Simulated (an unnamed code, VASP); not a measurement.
# Ge (Germanium) in two plane-wave programs, part 2 of 3

Wanted: the spread between two codes on one cell, functional and k mesh. The cell is taken from a series of runs on this material, whose earlier steps may have relaxed, scaled, displaced or heated it; both programs get it as it stands.

VASP 6.6.1 and the unnamed code.

So far: The starting structure; the unnamed code: single point, r2SCAN, spin-orbit coupling, pair 1.

## (3) VASP: single point, r2SCAN, spin-orbit coupling, pair 1

Level of this step: r2SCAN, spin-orbit coupling; plane waves and PAW (Ge_d) (VASP).

The same cell, functional, mesh and smearing now go to VASP, with its own data sets.

Lines of VASP's logs that name or quote its potential files are left out.

Input file INCAR:

```
SYSTEM = Ge
PREC = Accurate
ENCUT = 450
EDIFF = 1E-06
NELM = 200
ISMEAR = 0
SIGMA = 0.01
LREAL = .FALSE.
ALGO = Normal
METAGGA = R2SCAN
LASPH = .TRUE.
LNONCOLLINEAR = .TRUE.
MAGMOM = 0 0 0 0 0 0
NBANDS = 40
GGA_COMPAT = .FALSE.
LSORBIT = .TRUE.
LORBIT = 11
LWAVE = .FALSE.
LCHARG = .FALSE.
ISIF = 2
EFERMI = MIDGAP
LMIXTAU = .TRUE.
KPAR = 2
```

Input file POSCAR:

```
Ge
1.0
   -0.0289684905      2.8079109391      2.8549475877
    2.8079109391     -0.0289684905      2.8549475877
    2.7789424486      2.7789424486      0.0000000000
Ge
2
Direct
    0.4987541454      0.4987541454      0.5012458546
    0.7512458546      0.7512458546      0.7487541454
```

Input file KPOINTS:

```
Automatic mesh
0
Gamma
8 8 8
0 0 0
```

Potentials, in the order of the species: Ge_d (PBE family, release 64).

The run is started by

```console
mpirun -np 2 vasp_ncl
```

Numbers of over 12 decimals in the logs are rounded to 6 here.

What it wrote:

```text
[banner, memory and clock lines left out]
running    2 mpi-ranks, on    1 nodes
 distrk:  each k-point on    1 cores,    2 groups
 distr:  one band on    1 cores,    1 groups

 POSCAR found type information on POSCAR Ge
 POSCAR found :  1 types and       2 ions
|                                                                             |
|               ----> ADVICE to this user running VASP <----                  |
|                                                                             |
|     You enforced a specific xc type in the INCAR file but a different       |
|     [... a line on the potential file left out ...]
|     I HOPE YOU KNOW WHAT YOU ARE DOING!                                     |
|                                                                             |

 LDA part: xc-table for (None), standard interpolation
 POSCAR, INCAR and KPOINTS ok, starting setup
 FFT: planning ... GRIDC
 FFT: planning ... GRID_SOFT
 FFT: planning ... GRID
 WAVECAR not read
 entering main loop
       N       E                     dE             d eps       ncg     rms          rms(c)
DAV:   1     0.241779056580E+03    0.24178E+03   -0.12850E+04  9560   0.370E+03
DAV:   2     0.173625971770E+02   -0.22442E+03   -0.21448E+03  7600   0.844E+02
DAV:   3    -0.277182122755E+02   -0.45081E+02   -0.44530E+02  8640   0.197E+02
DAV:   4    -0.303783791843E+02   -0.26602E+01   -0.26567E+01  8656   0.567E+01
DAV:   5    -0.304348817364E+02   -0.56503E-01   -0.56500E-01  8488   0.937E+00    0.341E+00
DAV:   6    -0.277416606599E+02    0.26932E+01   -0.35176E-01  8568   0.103E+01    0.197E+00
DAV:   7    -0.275794380322E+02    0.16222E+00   -0.28922E-01  9920   0.834E+00    0.409E-01
DAV:   8    -0.277466013279E+02   -0.16716E+00   -0.12065E-01  8128   0.474E+00    0.134E-01
DAV:   9    -0.277370623143E+02    0.95390E-02   -0.60185E-03  8424   0.894E-01    0.112E-01
DAV:  10    -0.277384599507E+02   -0.13976E-02   -0.11038E-03  9520   0.570E-01    0.649E-02
DAV:  11    -0.277388505814E+02   -0.39063E-03   -0.22158E-03  9264   0.716E-01    0.207E-02
DAV:  12    -0.277397890302E+02   -0.93845E-03   -0.29523E-04  7872   0.214E-01    0.140E-02
DAV:  13    -0.277397878177E+02    0.12126E-05   -0.18837E-05  8624   0.494E-02    0.102E-02
DAV:  14    -0.277398516666E+02   -0.63849E-04   -0.14745E-05  8640   0.611E-02    0.249E-03
DAV:  15    -0.277398569522E+02   -0.52856E-05   -0.91531E-06  6496   0.239E-02    0.141E-03
DAV:  16    -0.277398714202E+02   -0.14468E-04   -0.25805E-06  6400   0.149E-02    0.870E-04
DAV:  17    -0.277398725321E+02   -0.11118E-05   -0.21366E-07  5648   0.550E-03    0.441E-04
DAV:  18    -0.277398729914E+02   -0.45930E-06   -0.12391E-07  4872   0.341E-03
   1 F= -.27739873E+02 E0= -.27739873E+02  d E =-.137737E-29  mag=     0.0000    -0.0000    -0.0000
```

OUTCAR, selected parts (step 3):

```text
ion  position               nearest neighbor table
   1  0.499  0.499  0.501-   2 2.44   2 2.44   2 2.45   2 2.45
   2  0.751  0.751  0.749-   1 2.44   1 2.44   1 2.45   1 2.45

  LATTYP: Found a body centered orthorhombic cell.
 ALAT       =     3.9300180999
 B/A-ratio  =     1.0208485717
 C/A-ratio  =     1.4528928443

 Subroutine GETGRP returns: Found  8 space group operations
 (whereof  4 operations were pure point group operations)

The static configuration has the point symmetry C_2v.
 The point group associated with its full space group is D_2h.

 Found     95 irreducible k-points:

   k-points           NKPTS =     95   k-points in BZ     NKDIM =     95   number of bands    NBANDS=     40

   dimension x,y,z NGX =    28 NGY =   28 NGZ =   28
   dimension x,y,z NGXF=    56 NGYF=   56 NGZF=   56

   ENCUT  =  450.0 eV  33.07 Ry    5.75 a.u.   6.93  6.93  6.80*2*pi/ulx,y,z

   NELECT =      28.0000    total number of electrons

 k-points in reciprocal lattice and weights: Automatic mesh
   0.00000000  0.00000000  0.00000000       0.002
   0.12500000  0.00000000  0.00000000       0.008
   0.25000000  0.00000000  0.00000000       0.008
   0.37500000  0.00000000  0.00000000       0.008
   0.50000000  0.00000000  0.00000000       0.004
   0.12500000  0.12500000  0.00000000       0.004
   0.25000000  0.12500000  0.00000000       0.008
   0.37500000  0.12500000  0.00000000       0.008
   0.50000000  0.12500000  0.00000000       0.008
[...]
0.25000000  0.25000000  0.50000000       0.004
  -0.25000000  0.25000000  0.50000000       0.004

 average (electrostatic) potential at core
       1 -79.3910       2 -79.3910

 E-fermi :   5.1306

 k-point     1 :       0.0000    0.0000    0.0000
  band No.  band energies     occupation
    ...
     24       4.6379      1.00000
     25       4.8863      1.00000
     26       4.8863      1.00000
     27       5.0542      1.00000
     28       5.0542      1.00000
     29       5.2967      0.00000
     30       5.2967      0.00000
     31       7.3916      0.00000
     32       7.3916      0.00000
     33       7.6362      0.00000
    ...

 k-point     2 :       0.1250    0.0000    0.0000
  band No.  band energies     occupation
    ...
     24       2.4446      1.00000
     25       4.3979      1.00000
     26       4.3979      1.00000
     27       4.6877      1.00000
     28       4.6877      1.00000
     29       6.2536      0.00000
     30       6.2536      0.00000
     31       8.0101      0.00000
     32       8.0101      0.00000
     33       8.1694      0.00000
    ...

 k-point     3 :       0.2500    0.0000    0.0000
  band No.  band energies     occupation
    ...
     24      -0.0468      1.00000
     25       3.8262      1.00000
     26       3.8262      1.00000
     27       4.1156      1.00000
     28       4.1156      1.00000
     29       5.9033      0.00000
     30       5.9033      0.00000
     31       8.6740      0.00000
     32       8.6740      0.00000
     33       8.8422      0.00000
    ...

  Total        0.3528186      0.3528186     -0.0519424      0.4059033      0.0000000      0.0000000
  in kB       12.5577965     12.5577965     -1.8487749     14.4472313      0.0000000      0.0000000
  external PRESSURE =       7.7556061 kB  Pullay stress =       0.0000000 kB

  energy-cutoff  :      450.00
  volume of cell :       45.01
      direct lattice vectors                 reciprocal lattice vectors
    -0.028968490  2.807910939  2.854947588    -0.176250000  0.176250000  0.175134564
     2.807910939 -0.028968490  2.854947588     0.176250000 -0.176250000  0.175134564
     2.778942449  2.778942449  0.000000000     0.179924561  0.179924561 -0.175134564

 POSITION                                       TOTAL-FORCE (eV/Angst)
 -----------------------------------------------------------------------------------
      2.77894      2.77894      2.84783        -0.000000     -0.000000     -0.007041
      4.16841      4.16841      4.28954         0.000000      0.000000      0.007041
 -----------------------------------------------------------------------------------
    total drift:                               -0.000000     -0.000000      0.000000

  FREE ENERGIE OF THE ION-ELECTRON SYSTEM (eV)
  ---------------------------------------------------
  free  energy   TOTEN  =       -27.7398729914 eV

  energy  without entropy=      -27.7398729914  energy(sigma->0) =      -27.73987299

 Spin-Orbit-Coupling matrix elements
 Ion:    1  E_soc:     -0.0173357
 Ion:    2  E_soc:     -0.0173357

 total charge
# of ion       s       p       d       tot
------------------------------------------
    1        1.102   1.300  10.024  12.425
    2        1.102   1.300  10.024  12.425
--------------------------------------------------
tot          2.203   2.599  20.048  24.851

 magnetization (x)
# of ion       s       p       d       tot
------------------------------------------
    1       -0.000  -0.000   0.000  -0.000
    2       -0.000  -0.000   0.000  -0.000
--------------------------------------------------
tot         -0.000  -0.000   0.000  -0.000

 magnetization (y)
# of ion       s       p       d       tot
------------------------------------------
    1        0.000   0.000  -0.000   0.000
    2        0.000   0.000  -0.000   0.000
--------------------------------------------------
tot          0.000   0.000  -0.000   0.000

 magnetization (z)
# of ion       s       p       d       tot
------------------------------------------
    1        0.000   0.000   0.000   0.000
    2        0.000   0.000   0.000   0.000
--------------------------------------------------
tot          0.000   0.000   0.000   0.000

[... 3 further parts left out ...]
```

The run ends at a pressure of 0.78 GPa, with forces up to 0.0070 eV/Å.

## (4) Side by side

Known differences besides the potentials themselves: spin-orbit coupling enters by fully relativistic files in the unnamed code and inside the spheres in VASP; VASP keeps PBE cores, the unnamed code makes them for the functional; the cutoff is 500 eV in the unnamed code and 450 eV in VASP. Total energies have different zeros and are not compared.

Both answers:

```csv
quantity,unnamed code,VASP,difference
gap on the k mesh (eV),0.178,0.153,+0.025
```

A gap on the mesh is an upper bound, since the band edges may lie between its points.

[end of part 2 of 3]

[Lines on the potential files, build, host, timing and source positions are cut from VASP's logs without a mark.]

[Logs are printed without paths, hosts, clocks, repeated set-up lines and the standing remarks that a program may print on its own settings, such as how far it seeks lower states.]

[Hosts, paths, dates, database ids (printed as entryN), source tags and the programs' standing remarks are cut or masked in the printed files.]

[VASP runs that did not converge can be left out without a line of their own.]
